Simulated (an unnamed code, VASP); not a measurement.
# B2O3 (Cmc2_1): VASP beside the unnamed code

Aim: how closely do two programs agree when they are given the same cell, functional and k mesh? The cell is taken from a series of runs on this material, whose earlier steps may have relaxed, scaled, displaced or heated it; both programs get it as it stands.

Calculated with the unnamed code; plane waves, with VASP 6.6.1 beside it; PBEsol.

## Step 1: The structure

It takes space group Cmc2_1 (No. 36, orthorhombic). Conventional cell: a = 7.817 Å, b = 4.618 Å, c = 4.133 Å, α = 90.00°, β = 90.00°, γ = 90.00°. B has 4 O at 1.38 to 1.51 Å nearest. O has 2 B at 1.38 Å nearest. Nearest to O lie 3 B at 1.50 to 1.51 Å. Farther neighbours and most contacts between anions are not listed.

Coordinates:

```
B O
1.0
     3.90865   -2.30923    0.00000
     3.90865    2.30923    0.00000
     0.00000    0.00000    4.13343
B O
4 6
Direct
  0.00556 0.32445 0.56779
  0.99444 0.67555 0.06779
  0.32445 0.00556 0.06779
  0.67555 0.99444 0.56779
  0.75488 0.24512 0.50019
  0.24512 0.75488 0.00019
  0.92112 0.66052 0.41841
  0.07888 0.33948 0.91841
  0.66052 0.92112 0.91841
  0.33948 0.07888 0.41841
```

## Step 2: VASP: relaxation of cell and atoms, PBEsol

The relaxed volume is the usual yardstick between codes: in a stiff, nearly cubic crystal its relative difference is about their pressure difference at one cell divided by the bulk modulus.

Lines of VASP's logs that name or quote its potential files are left out.

Input file INCAR:

```
SYSTEM = B2O3
PREC = Accurate
ENCUT = 600
EDIFF = 1E-07
NELM = 120
ISMEAR = 0
SIGMA = 0.01
LREAL = .FALSE.
ALGO = Normal
GGA = PS
NBANDS = 34
LORBIT = 11
LWAVE = .FALSE.
LCHARG = .FALSE.
ISIF = 3
IBRION = 2
NSW = 80
EDIFFG = -0.005
LASPH = .TRUE.
GGA_COMPAT = .FALSE.
NELMIN = 4
EFERMI = MIDGAP
KPAR = 2
```

Input file POSCAR:

```
B2O3
1.0
    3.9086530000     -2.3092250000      0.0000000000
    3.9086530000      2.3092250000      0.0000000000
    0.0000000000      0.0000000000      4.1334280000
B O
4 6
Direct
    0.0055598843      0.3244486890      0.5677945763
    0.9944401157      0.6755513110      0.0677945763
    0.3244486890      0.0055598843      0.0677945763
    0.6755513110      0.9944401157      0.5677945763
    0.7548809666      0.2451190334      0.5001856812
    0.2451190334      0.7548809666      0.0001856812
    0.9211221266      0.6605230079      0.4184137234
    0.0788778734      0.3394769921      0.9184137234
    0.6605230079      0.9211221266      0.9184137234
    0.3394769921      0.0788778734      0.4184137234
```

Input file KPOINTS:

```
Automatic mesh
0
Gamma
7 7 7
0 0 0
```

Potentials, in the order of the species: B and O (PBE family, release 64).

Run with:

```bash
$ mpirun -np 2 vasp_std
```

Numbers of over 12 decimals in the logs are rounded to 6 here.

What it wrote:

```text
[banner, memory and clock lines left out]
running    2 mpi-ranks, on    1 nodes
 distrk:  each k-point on    1 cores,    2 groups
 distr:  one band on    1 cores,    1 groups

 POSCAR found type information on POSCAR B O
 POSCAR found :  2 types and      10 ions
|                                                                             |
|               ----> ADVICE to this user running VASP <----                  |
|                                                                             |
|     You enforced a specific xc type in the INCAR file but a different       |
|     [... a line on the potential file left out ...]
|     I HOPE YOU KNOW WHAT YOU ARE DOING!                                     |
|                                                                             |

 LDA part: xc-table for (Slater+PW92), standard interpolation
 POSCAR, INCAR and KPOINTS ok, starting setup
 FFT: planning ... GRIDC
 FFT: planning ... GRID_SOFT
 FFT: planning ... GRID
 WAVECAR not read
 entering main loop
       N       E                     dE             d eps       ncg     rms          rms(c)
DAV:   1     0.274408793154E+03    0.27441E+03   -0.29514E+04  4352   0.155E+03
DAV:   2    -0.746945752910E+02   -0.34910E+03   -0.33840E+03  5544   0.349E+02
DAV:   3    -0.889509943514E+02   -0.14256E+02   -0.14195E+02  5626   0.696E+01
DAV:   4    -0.890829446056E+02   -0.13195E+00   -0.13182E+00  5592   0.735E+00
DAV:   5    -0.890845722178E+02   -0.16276E-02   -0.16271E-02  5584   0.813E-01    0.155E+01
DAV:   6    -0.840872830972E+02    0.49973E+01   -0.16110E+01  5240   0.237E+01    0.592E+00
DAV:   7    -0.839761655510E+02    0.11112E+00   -0.85093E-01  5592   0.526E+00    0.353E+00
DAV:   8    -0.839391568080E+02    0.37009E-01   -0.19420E-01  5414   0.291E+00    0.653E-01
DAV:   9    -0.839312794467E+02    0.78774E-02   -0.21166E-02  5448   0.112E+00    0.258E-01
DAV:  10    -0.839311980286E+02    0.81418E-04   -0.12342E-02  5580   0.682E-01    0.112E-01
DAV:  11    -0.839312412213E+02   -0.43193E-04   -0.16065E-03  5440   0.310E-01    0.223E-02
DAV:  12    -0.839312435247E+02   -0.23034E-05   -0.14435E-04  5616   0.951E-02    0.985E-03
DAV:  13    -0.839312492786E+02   -0.57539E-05   -0.18905E-05  5408   0.280E-02    0.756E-03
DAV:  14    -0.839312489797E+02    0.29891E-06   -0.28546E-06  5632   0.149E-02    0.154E-03
DAV:  15    -0.839312490422E+02   -0.62506E-07   -0.76575E-07  5432   0.555E-03
   1 F= -.83931249E+02 E0= -.83931249E+02  d E =-.839312E+02
[... from here on, the cycles between the ionic steps are left out ...]
   2 F= -.83927870E+02 E0= -.83927870E+02  d E =0.337880E-02
   3 F= -.83932656E+02 E0= -.83932656E+02  d E =-.140669E-02
   4 F= -.83932679E+02 E0= -.83932679E+02  d E =-.237147E-04
   5 F= -.83932780E+02 E0= -.83932780E+02  d E =-.123972E-03
   6 F= -.83932806E+02 E0= -.83932806E+02  d E =-.263013E-04
   7 F= -.83932819E+02 E0= -.83932819E+02  d E =-.389763E-04
   8 F= -.83932840E+02 E0= -.83932840E+02  d E =-.210874E-04
   9 F= -.83932857E+02 E0= -.83932857E+02  d E =-.387644E-04
  10 F= -.83932855E+02 E0= -.83932855E+02  d E =-.367095E-04
  11 F= -.83932863E+02 E0= -.83932863E+02  d E =-.438770E-04
  12 F= -.83932876E+02 E0= -.83932876E+02  d E =-.129715E-04
  13 F= -.83932877E+02 E0= -.83932877E+02  d E =-.141879E-04
 curvature:  -1.04 expect dE=-0.214E-04 dE for cont linesearch -0.185E-08
 trial: gam= 0.47619 g(F)=  0.179E-04 g(S)=  0.250E-05 ort = 0.514E-06 (trialstep = 0.491E+00)
 search vector abs. value=  0.547E-04
 bond charge predicted
       N       E                     dE             d eps       ncg     rms          rms(c)
DAV:   1    -0.839328869507E+02   -0.10131E-04   -0.22965E-03  4366   0.286E-01    0.193E-02
DAV:   2    -0.839328841512E+02    0.27995E-05   -0.50887E-05  5632   0.434E-02    0.666E-03
DAV:   3    -0.839328834583E+02    0.69292E-06   -0.20334E-06  5416   0.933E-03    0.270E-03
DAV:   4    -0.839328832743E+02    0.18396E-06   -0.32286E-07  5456   0.381E-03    0.851E-04
DAV:   5    -0.839328832224E+02    0.51861E-07   -0.37260E-08  2618   0.155E-03
  14 F= -.83932883E+02 E0= -.83932883E+02  d E =-.647360E-05
 trial-energy change:   -0.000006  1 .order   -0.000006   -0.000010   -0.000003
 step:   0.6612(harm=  0.6612)  dis= 0.00044  next Energy=   -83.932884 (dE=-0.684E-05)
 reached required accuracy - stopping structural energy minimisation
```

Hardware: 2 MPI ranks of Intel Xeon Platinum 8259CL at 2.50GHz (Skylake/Cascade Lake), shared host.

Parts of OUTCAR (step 2):

```text
ion  position               nearest neighbor table
   1  0.006  0.324  0.568-   5 1.38   8 1.50  10 1.51   7 1.51
   2  0.994  0.676  0.068-   6 1.38   7 1.50   9 1.51   8 1.51
   3  0.324  0.006  0.068-   6 1.38  10 1.50   8 1.51   9 1.51
   4  0.676  0.994  0.568-   5 1.38   9 1.50   7 1.51  10 1.51
   5  0.755  0.245  0.500-   1 1.38   4 1.38
   6  0.245  0.755  0.000-   2 1.38   3 1.38
   7  0.921  0.661  0.418-   2 1.50   4 1.51   1 1.51
   8  0.079  0.339  0.918-   1 1.50   3 1.51   2 1.51
   9  0.661  0.921  0.918-   4 1.50   2 1.51   3 1.51
  10  0.339  0.079  0.418-   3 1.50   1 1.51   4 1.51

  LATTYP: Found a base centered orthorhombic cell.
 ALAT       =     4.6184500000
 B/A-ratio  =     1.6926254479
 C/A-ratio  =     0.8949816497

 Subroutine GETGRP returns: Found  4 space group operations
 (whereof  2 operations were pure point group operations)

The static configuration has the point symmetry C_1h.
 The point group associated with its full space group is C_2v.

 Found     64 irreducible k-points:

   k-points           NKPTS =     64   k-points in BZ     NKDIM =     64   number of bands    NBANDS=     34

   dimension x,y,z NGX =    36 NGY =   36 NGZ =   36
   dimension x,y,z NGXF=    72 NGYF=   72 NGZF=   72

   ENCUT  =  600.0 eV  44.10 Ry    6.64 a.u.   9.07  9.07  8.26*2*pi/ulx,y,z

   NELECT =      48.0000    total number of electrons

 k-points in reciprocal lattice and weights: Automatic mesh
   0.00000000  0.00000000  0.00000000       0.003
   0.14285714 -0.00000000  0.00000000       0.012
   0.28571429 -0.00000000  0.00000000       0.012
   0.42857143 -0.00000000  0.00000000       0.012
   0.14285714  0.14285714  0.00000000       0.006
   0.28571429  0.14285714  0.00000000       0.012
   0.42857143  0.14285714  0.00000000       0.012
  -0.42857143  0.14285714  0.00000000       0.012
  -0.28571429  0.14285714  0.00000000       0.012
[...]
0.42857143  0.42857143  0.42857143       0.012
  -0.42857143  0.42857143  0.42857143       0.012

 average (electrostatic) potential at core
       1 -29.5948       2 -29.5948       3 -29.5948       4 -29.5948       5 -70.5858
       6 -70.5858       7 -72.2140       8 -72.2140       9 -72.2140      10 -72.2140

 E-fermi :   6.9311

 k-point     1 :       0.0000    0.0000    0.0000
  band No.  band energies     occupation
    ...
     20       1.2727      2.00000
     21       1.2866      2.00000
     22       2.0766      2.00000
     23       2.4180      2.00000
     24       2.4367      2.00000
     25      11.1382      0.00000
     26      11.7515      0.00000
     27      12.2595      0.00000
     28      13.0006      0.00000
     29      13.2857      0.00000
    ...

 k-point     2 :       0.1429   -0.0000    0.0000
  band No.  band energies     occupation
    ...
     20       1.1675      2.00000
     21       1.2343      2.00000
     22       2.0928      2.00000
     23       2.2547      2.00000
     24       2.4761      2.00000
     25      11.3945      0.00000
     26      11.8384      0.00000
     27      12.1912      0.00000
     28      13.1042      0.00000
     29      13.4504      0.00000
    ...

 k-point     3 :       0.2857   -0.0000    0.0000
  band No.  band energies     occupation
    ...
     20       1.0504      2.00000
     21       1.2698      2.00000
     22       2.0544      2.00000
     23       2.1422      2.00000
     24       2.5027      2.00000
     25      11.8565      0.00000
     26      12.0622      0.00000
     27      12.2270      0.00000
     28      13.1974      0.00000
     29      13.7611      0.00000
    ...

  Total        0.0012884      0.0073563     -0.0001714      0.0000000      0.0000000      0.0000000
  in kB        0.0275506      0.1573041     -0.0036649      0.0000000      0.0000000      0.0000000
  external PRESSURE =       0.0603966 kB  Pullay stress =       0.0000000 kB

  energy-cutoff  :      600.00
  volume of cell :       74.93
      direct lattice vectors                 reciprocal lattice vectors
     3.917015717 -2.312487994  0.000000000     0.127648199 -0.216217339  0.000000000
     3.917015717  2.312487994  0.000000000     0.127648199  0.216217339  0.000000000
     0.000000000  0.000000000  4.135859976     0.000000000  0.000000000  0.241787683

 POSITION                                       TOTAL-FORCE (eV/Angst)
 -----------------------------------------------------------------------------------
      1.29406      0.73594      2.34768         0.001033     -0.003014     -0.000689
      6.53997     -0.73594      0.27975        -0.001033      0.003014     -0.000689
      1.29406     -0.73594      0.27975         0.001033      0.003014     -0.000689
      6.53997      0.73594      2.34768        -0.001033     -0.003014     -0.000689
      3.91702     -1.18128      2.06914         0.000000      0.000933      0.002031
      3.91702      1.18128      0.00121         0.000000     -0.000933      0.002031
      6.19206     -0.60157      1.73092         0.000275     -0.001418     -0.000327
      1.64197      0.60157      3.79885        -0.000275      0.001418     -0.000327
      6.19206      0.60157      3.79885         0.000275      0.001418     -0.000327
      1.64197     -0.60157      1.73092        -0.000275     -0.001418     -0.000327
 -----------------------------------------------------------------------------------
    total drift:                               -0.000001      0.000000      0.000368

  FREE ENERGIE OF THE ION-ELECTRON SYSTEM (eV)
  ---------------------------------------------------
  free  energy   TOTEN  =       -83.9328832224 eV

  energy  without entropy=      -83.9328832224  energy(sigma->0) =      -83.93288322

 reached required accuracy - stopping structural energy minimisation

 total charge
# of ion       s       p       d       tot
------------------------------------------
    1        0.660   1.336   0.000   1.996
    2        0.660   1.336   0.000   1.996
    3        0.660   1.336   0.000   1.996
    4        0.660   1.336   0.000   1.996
    5        1.540   3.729   0.000   5.269
    6        1.540   3.729   0.000   5.269
    7        1.533   3.705   0.000   5.239
    8        1.533   3.705   0.000   5.239
    9        1.533   3.705   0.000   5.239
   10        1.533   3.705   0.000   5.239
--------------------------------------------------
tot         11.854  27.621   0.000  39.475

[... 3 further parts left out ...]
```

CONTCAR:

```
B2O3
   1.00000000000000
     3.9170157170771613   -2.3124879938592735    0.0000000000000000
     3.9170157170771613    2.3124879938592735    0.0000000000000000
     0.0000000000000000    0.0000000000000000    4.1358599761667776
  B               O
     4     6
Direct
     0.0060622946322573    0.3243069810894040    0.5676400682588640
     0.9939377053677427    0.6756930189105961    0.0676400682588641
     0.3243069810894040    0.0060622946322573    0.0676400682588641
     0.6756930189105961    0.9939377053677427    0.5676400682588640
     0.7554138402504559    0.2445861597495441    0.5002921267388922
     0.2445861597495441    0.7554138402504559    0.0002921267388925
     0.9204762946298293    0.6603345421618444    0.4185150086716934
     0.0795237053701709    0.3396654578381556    0.9185150086716933
     0.6603345421618444    0.9204762946298293    0.9185150086716933
     0.3396654578381556    0.0795237053701709    0.4185150086716934
```

The run keeps the 4 symmetry operations of its start, so it cannot find a distortion of lower symmetry.

[end of part 1 of 2]

[Lines on the potential files, build, host, timing and source positions are cut from VASP's logs without a mark.]

[Logs are printed without paths, hosts, clocks, repeated set-up lines and the standing remarks that a program may print on its own settings, such as how far it seeks lower states.]

[Hosts, paths, dates, database ids (printed as entryN), source tags and the programs' standing remarks are cut or masked in the printed files.]

[VASP runs that did not converge can be left out without a line of their own.]
